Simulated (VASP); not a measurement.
# Lattice of TiAl2 across functionals and dispersion corrections

Aim: relax TiAl2 at several levels and hold each cell against experiment. The levels: LDA, PBEsol, r2SCAN and r2SCAN + rVV10. The start is a cell from a database of measured crystal structures.

Main program and level: VASP 6.6.1; LDA; plane waves and PAW (Ti_sv, Al), in the first sound run; inputs show where later runs differ.

Most raw output is cut from this account.

## 1. Starting point

Before any relaxation, the start is as follows. Symmetry: Cmmm, No. 65, orthorhombic system. The conventional cell has a = 3.959 Å, b = 12.094 Å, c = 4.032 Å, α = 90.00°, β = 90.00°, γ = 90.00°. Ti has 10 Al at 2.68 to 2.92 Å nearest. Al has 4 Ti at 2.68 Å and 8 Al at 2.83 to 2.93 Å nearest. Al has 6 Al at 2.67 to 2.93 Å and 6 Ti at 2.84 to 2.92 Å nearest. Al has 4 Ti at 2.70 Å and 8 Al at 2.83 to 2.91 Å nearest. Farther neighbours are not listed.

Coordinates:

```xyz
6
Lattice="1.9795 -6.0472 0.0000 1.9795 6.0472 0.0000 0.0000 0.0000 4.0315" Properties=species:S:1:pos:R:3 pbc="T T T"
Ti    1.9795   -1.8021    0.0000
Ti    1.9795    1.8021    0.0000
Al    0.0000    0.0000    0.0000
Al    1.9795   -3.9186    2.0158
Al    1.9795    3.9186    2.0158
Al    1.9795    0.0000    2.0158
```

## 2. Relaxation with LDA

Properties are meant for the cell that this level of theory prefers, so cell and atoms are relaxed first (ISIF = 3) until forces and stress are small; EDIFFG sets the threshold. LDA, the lowest rung, knows the local density alone.

INCAR reads:

```
SYSTEM = TiAl2
PREC = Accurate
ENCUT = 520
EDIFF = 1E-06
NELM = 100
ISMEAR = -1
SIGMA = 0.05
LREAL = .FALSE.
ALGO = Normal
GGA = CA
NBANDS = 24
LASPH = .TRUE.
LORBIT = 11
LWAVE = .FALSE.
LCHARG = .FALSE.
KPAR = 4
IBRION = 2
NSW = 60
ISIF = 3
EDIFFG = -0.01
```

POSCAR reads:

```
TiAl2
1.0
    1.9795500000     -6.0472000000      0.0000000000
    1.9795500000      6.0472000000      0.0000000000
    0.0000000000      0.0000000000      4.0315000000
Ti Al
2 4
Direct
    0.6490000000      0.3510000000      0.0000000000
    0.3510000000      0.6490000000      0.0000000000
    0.0000000000      0.0000000000      0.0000000000
    0.8240000000      0.1760000000      0.5000000000
    0.1760000000      0.8240000000      0.5000000000
    0.5000000000      0.5000000000      0.5000000000
```

KPOINTS reads:

```
Automatic mesh
0
Gamma
5 5 5
0 0 0
```

Potentials, in the order of the species: Ti_sv and Al (PBE family, release 64).

On the command line:

```
$ mpirun -np 4 vasp_std
```

Wall time 2.6 min (4 MPI ranks of AMD EPYC 7R43, shared host); peak memory 0.88 GiB.

The k-mesh is coarse for a metal. The PAW data sets were made with PBE, though LDA sets exist; this is a small mismatch. The run keeps the 8 symmetry operations of its start, so it cannot find a distortion of lower symmetry.

The steps of the relaxation:

```csv
step,energy less that of the first step (eV),largest force (eV/Å),pressure (GPa),volume (Å³)
1,0.0000,0.8015,-5.35,96.52
2,-0.1295,0.5549,3.19,89.21
3,-0.1382,0.6186,1.29,90.58
4,-0.1724,0.1784,0.45,90.96
5,-0.1752,0.1177,0.19,91.10
6,-0.1786,0.0643,-0.18,91.36
7,-0.1792,0.0258,-0.44,91.54
8,-0.1797,0.0177,0.22,91.01
9,-0.1799,0.0178,0.00,91.20
10,-0.1800,0.0048,-0.02,91.18
```

| conventional cell, symmetrised | before | after | change |
| --- | --- | --- | --- |
| a (Å) | 3.959 | 3.877 | -2.1 % |
| b (Å) | 12.094 | 11.958 | -1.1 % |
| c (Å) | 4.032 | 3.933 | -2.4 % |
| volume (Å³/atom) | 16.09 | 15.20 | -5.5 % |

The atoms that moved most (Å, as changes of fractional coordinates times the final cell):

```
atom     dx      dy     dz  length
 Ti2  0.000   0.086  0.000   0.086
 Ti1  0.000  -0.086  0.000   0.086
 Al5  0.000   0.033  0.000   0.033
 Al4  0.000  -0.033  0.000   0.033
```

The relaxed structure:

```cif
data_structure
_symmetry_space_group_name_H-M 'P 1'
_symmetry_Int_Tables_number 1
_cell_length_a 6.2854
_cell_length_b 6.2854
_cell_length_c 3.9333
_cell_angle_alpha 90.000
_cell_angle_beta 90.000
_cell_angle_gamma 144.071
_cell_volume 91.18
loop_
_atom_site_label
_atom_site_type_symbol
_atom_site_fract_x
_atom_site_fract_y
_atom_site_fract_z
_atom_site_occupancy
Ti1 Ti 0.65620 0.34380 0.00000 1
Ti2 Ti 0.34380 0.65620 0.00000 1
Al3 Al 0.00000 0.00000 0.00000 1
Al4 Al 0.82676 0.17324 0.50000 1
Al5 Al 0.17324 0.82676 0.50000 1
Al6 Al 0.50000 0.50000 0.50000 1
```

Numbers from this step:

```
electrons                       : 36
bands                           : 24
irreducible k-points            : 27
symmetry operations             : 8
free energy (TOTEN)             : -36.56 eV
energy at zero smearing         : -36.55 eV
Fermi energy                    : 8.741 eV
pressure                        : -0.01718 GPa
metallic                        : yes
SCF cycles over all ionic steps : 87
```

It ends with a largest force of 0.005 eV/Å and a pressure of -0.02 GPa. The volume lies -5.5 % from that of the database's start, which holds the thermal and zero-point expansion of its experiment. LDA is known to overbind. The conventional cell has a = 3.877, b = 11.958 and c = 3.933 Å.

## 3. Relaxation with PBEsol

This step: PBEsol; plane waves and PAW (Ti_sv, Al) (VASP 6.6.1).

PBEsol restores the gradient expansion of exchange and is tuned for the cells of solids.

Edit INCAR of step 2 so:

```diff
@@ -9,3 +9,3 @@
 ALGO = Normal
-GGA = CA
+GGA = PS
 NBANDS = 24
```

POSCAR is that of step 2.

KPOINTS is that of step 2.

On the command line:

```
$ mpirun -np 4 vasp_std
```

Elapsed: 2.3 min, on 4 MPI ranks; peak memory 1 GiB.

The PAW data sets were made with PBE, which is usual practice but a small mismatch for other functionals.

The steps of the relaxation:

```
step  energy less that of the first step (eV)  largest force (eV/Å)  pressure (GPa)  volume (Å³)
   1                                   0.0000                0.8891           -2.65        96.52
   2                                  -0.0907                0.4849            1.19        92.84
   3                                  -0.0921                0.4229            1.76        92.35
   4                                  -0.1159                0.1074           -0.10        93.63
   5                                  -0.1159                0.1049           -0.13        93.67
   6                                  -0.1191                0.0606           -0.11        93.60
   7                                  -0.1201                0.0194           -0.05        93.53
   8                                  -0.1202                0.0074            0.06        93.45
```

```
conventional cell, symmetrised  before   after  change
                         a (Å)   3.959   3.908  -1.3 %
                         b (Å)  12.094  12.047  -0.4 %
                         c (Å)   4.032   3.970  -1.5 %
              volume (Å³/atom)   16.09   15.57  -3.2 %
```

The atoms that moved most (Å, as changes of fractional coordinates times the final cell):

| atom | dx | dy | dz | length |
| --- | --- | --- | --- | --- |
| Ti1 | 0.000 | -0.090 | 0.000 | 0.090 |
| Ti2 | 0.000 | 0.090 | 0.000 | 0.090 |
| Al4 | 0.000 | -0.035 | 0.000 | 0.035 |
| Al5 | 0.000 | 0.035 | 0.000 | 0.035 |

The relaxed structure:

```xyz
6
Lattice="1.9540 -6.0236 0.0000 1.9540 6.0236 0.0000 0.0000 0.0000 3.9697" Properties=species:S:1:pos:R:3 pbc="T T T"
Ti    1.9540   -1.8846    0.0000
Ti    1.9540    1.8846    0.0000
Al    0.0000    0.0000    0.0000
Al    1.9540   -3.9380    1.9848
Al    1.9540    3.9380    1.9848
Al    1.9540    0.0000    1.9848
```

This step gave:

- free energy (TOTEN): -35.64 eV
- energy at zero smearing: -35.63 eV
- Fermi energy: 8.649 eV
- pressure: 0.06443 GPa
- SCF cycles over all ionic steps: 67

It ends at 15.57 Å³/atom, -3.2 % from the start, with 0.06 GPa left. The conventional cell has a = 3.908, b = 12.047 and c = 3.970 Å.

## 4. Relaxation with r2SCAN

This step: r2SCAN; plane waves and PAW (Ti_sv, Al) (VASP 6.6.1).

r2SCAN adds the kinetic-energy density, costs more than a GGA and is run with LASPH.

Edit INCAR of step 3 so:

```diff
@@ -9,5 +9,5 @@
 ALGO = Normal
-GGA = PS
+METAGGA = R2SCAN
+LASPH = .TRUE.
 NBANDS = 24
-LASPH = .TRUE.
 LORBIT = 11
```

POSCAR is that of step 3.

KPOINTS is that of step 3.

On the command line:

```
$ mpirun -np 4 vasp_std
```

Run time: 11 min. Hardware: 4 MPI ranks; peak memory 1.1 GiB.

Step by step:

```
step  energy less that of the first step (eV)  largest force (eV/Å)  pressure (GPa)  volume (Å³)
   1                                   0.0000                1.0111           -1.80        96.52
   2                                  -0.0924                0.4566            0.73        94.01
   3                                  -0.0983                0.2703            1.63        93.22
   4                                  -0.1142                0.1025           -0.66        94.89
   5                                  -0.1145                0.1150           -0.41        94.69
   6                                  -0.1184                0.0570           -0.10        94.41
   7                                  -0.1188                0.0315            0.03        94.30
   8                                  -0.1188                0.0296            0.04        94.29
   9                                  -0.1190                0.0088           -0.01        94.33
```

```
conventional cell, symmetrised  before   after  change
                         a (Å)   3.959   3.920  -1.0 %
                         b (Å)  12.094  12.062  -0.3 %
                         c (Å)   4.032   3.990  -1.0 %
              volume (Å³/atom)   16.09   15.72  -2.3 %
```

The atoms that moved most (Å, as changes of fractional coordinates times the final cell):

```csv
atom,dx,dy,dz,length
Ti1,0.000,-0.093,0.000,0.093
Ti2,0.000,0.093,0.000,0.093
Al4,0.000,-0.039,0.000,0.039
Al5,0.000,0.039,0.000,0.039
```

Final coordinates:

```xyz
6
Lattice="1.9601 -6.0308 0.0000 1.9601 6.0308 0.0000 0.0000 0.0000 3.9902" Properties=species:S:1:pos:R:3 pbc="T T T"
Ti    1.9601   -1.8898    0.0000
Ti    1.9601    1.8898    0.0000
Al    0.0000    0.0000    0.0000
Al    1.9601   -3.9466    1.9951
Al    1.9601    3.9466    1.9951
Al    1.9601    0.0000    1.9951
```

It ends at 15.72 Å³/atom, -2.3 % from the start, with -0.01 GPa left. The conventional cell has a = 3.920, b = 12.062 and c = 3.990 Å.

## 5. Relaxation with r2SCAN + rVV10

This step: r2SCAN with rVV10; plane waves and PAW (Ti_sv, Al) (VASP 6.6.1).

LUSE_VDW switches on a nonlocal correlation term for dispersion.

Edit INCAR of step 4 so:

```diff
@@ -10,2 +10,6 @@
 METAGGA = R2SCAN
+LUSE_VDW = .TRUE.
+IVDW_NL = 2
+BPARAM = 11.95
+CPARAM = 0.0093
 LASPH = .TRUE.
```

POSCAR is that of step 4.

KPOINTS is that of step 4.

On the command line:

```
$ mpirun -np 4 vasp_std
```

Run time: 21 min. Hardware: 4 MPI ranks; peak memory 2.1 GiB; 86 min of CPU time.

The steps of the relaxation:

| step | energy less that of the first step (eV) | largest force (eV/Å) | pressure (GPa) | volume (Å³) |
| --- | --- | --- | --- | --- |
| 1 | 0.0000 | 1.0211 | -2.31 | 96.52 |
| 2 | -0.0990 | 0.4735 | 1.10 | 93.31 |
| 3 | -0.1018 | 0.3547 | 1.87 | 92.68 |
| 4 | -0.1233 | 0.1158 | -0.45 | 94.30 |
| 5 | -0.1235 | 0.1239 | -0.29 | 94.17 |
| 6 | -0.1275 | 0.0635 | -0.08 | 93.98 |
| 7 | -0.1281 | 0.0303 | 0.04 | 93.87 |
| 8 | -0.1281 | 0.0283 | 0.03 | 93.87 |
| 9 | -0.1281 | 0.0245 | 0.06 | 93.86 |
| 10 | -0.1282 | 0.0089 | -0.02 | 93.92 |

| conventional cell, symmetrised | before | after | change |
| --- | --- | --- | --- |
| a (Å) | 3.959 | 3.914 | -1.1 % |
| b (Å) | 12.094 | 12.042 | -0.4 % |
| c (Å) | 4.032 | 3.985 | -1.1 % |
| volume (Å³/atom) | 16.09 | 15.65 | -2.7 % |

The atoms that moved most (Å, as changes of fractional coordinates times the final cell):

| atom | dx | dy | dz | length |
| --- | --- | --- | --- | --- |
| Ti1 | 0.000 | -0.094 | 0.000 | 0.094 |
| Ti2 | 0.000 | 0.094 | 0.000 | 0.094 |
| Al4 | 0.000 | -0.040 | 0.000 | 0.040 |
| Al5 | 0.000 | 0.040 | 0.000 | 0.040 |

Final coordinates:

```xyz
6
Lattice="1.9570 -6.0209 0.0000 1.9570 6.0209 0.0000 0.0000 0.0000 3.9854" Properties=species:S:1:pos:R:3 pbc="T T T"
Ti    1.9570   -1.8880    0.0000
Ti    1.9570    1.8880    0.0000
Al    0.0000    0.0000    0.0000
Al    1.9570   -3.9415    1.9927
Al    1.9570    3.9415    1.9927
Al    1.9570    0.0000    1.9927
```

It ends at 15.65 Å³/atom, -2.7 % from the start, with -0.02 GPa left. The conventional cell has a = 3.914, b = 12.042 and c = 3.985 Å. Against plain r2SCAN, the dispersion term moves a by -0.2 %, b by -0.2 % and c by -0.1 %.

## 6. The cells as a table

This step: relaxed cells at several levels; plane waves and PAW (VASP 6.6.1).

No new run; the numbers come from the runs before.

Lengths are those of the conventional cell; cost is the wall time of each run, as given at its step, times its ranks, without the set-up around it. Results by level, by row:

```
         level  volume (Å³/atom)  change from the start (%)  a (Å)  b (Å)  c (Å)  cost (core minutes)
           LDA              15.2                       -5.5  3.877  11.96  3.933                 10.3
        PBEsol             15.57                       -3.2  3.908  12.05   3.97                 9.33
        r2SCAN             15.72                       -2.3   3.92  12.06   3.99                 43.5
r2SCAN + rVV10             15.65                       -2.7  3.914  12.04  3.985                 85.9
```

## 7. What came out

- volume, LDA: 15.20 Å³/atom
- volume, PBEsol: 15.57 Å³/atom
- volume, r2SCAN: 15.72 Å³/atom
- volume, r2SCAN + rVV10: 15.65 Å³/atom

In words: For TiAl2 the levels give volumes between 15.20 Å³/atom (LDA) and 15.72 Å³/atom (r2SCAN), a spread of 3.5 %, while the cost of the finished runs spans a factor of 9.2. Against the volume of the start, a cell from experiment, r2SCAN comes nearest (-2.3 %) and LDA lies farthest (-5.5 %); thermal expansion is in that cell alone. The costs hold the number of ionic steps as well as the price of the functional. Against the listed lengths the levels give a from -2.1 % to -1.0 %, b from -1.1 % to -0.3 % and c from -2.4 % to -1.0 %. Adding rVV10 to r2SCAN changes the volume by -0.4 % (a by -0.2 %, b by -0.2 % and c by -0.1 %). Within 0.02 Å all end in space group Cmmm; the runs can't lower the symmetry of the start. The k-sampling is coarse for a metal, so the Fermi level, pressures and the shape of the cell carry errors. Each is a single relaxation on the plane waves of the start cell, so larger changes of volume carry a basis-set error that was not tested here. Zero-point and thermal expansion are not included.

[Lines on the potential files, build, host, timing and source positions are cut from VASP's logs without a mark.]

[Logs are printed without paths, hosts, clocks, repeated set-up lines and the standing remarks that a program may print on its own settings, such as how far it seeks lower states.]

[Hosts, paths, dates, database ids (printed as entryN), source tags and the programs' standing remarks are cut or masked in the printed files.]

[A measured line is paired with the nearest computed mode of its activity, which favours agreement.]

[In band tables of VASP the shares of atoms and orbitals are scaled to a sum of 1 inside the atoms' spheres.]
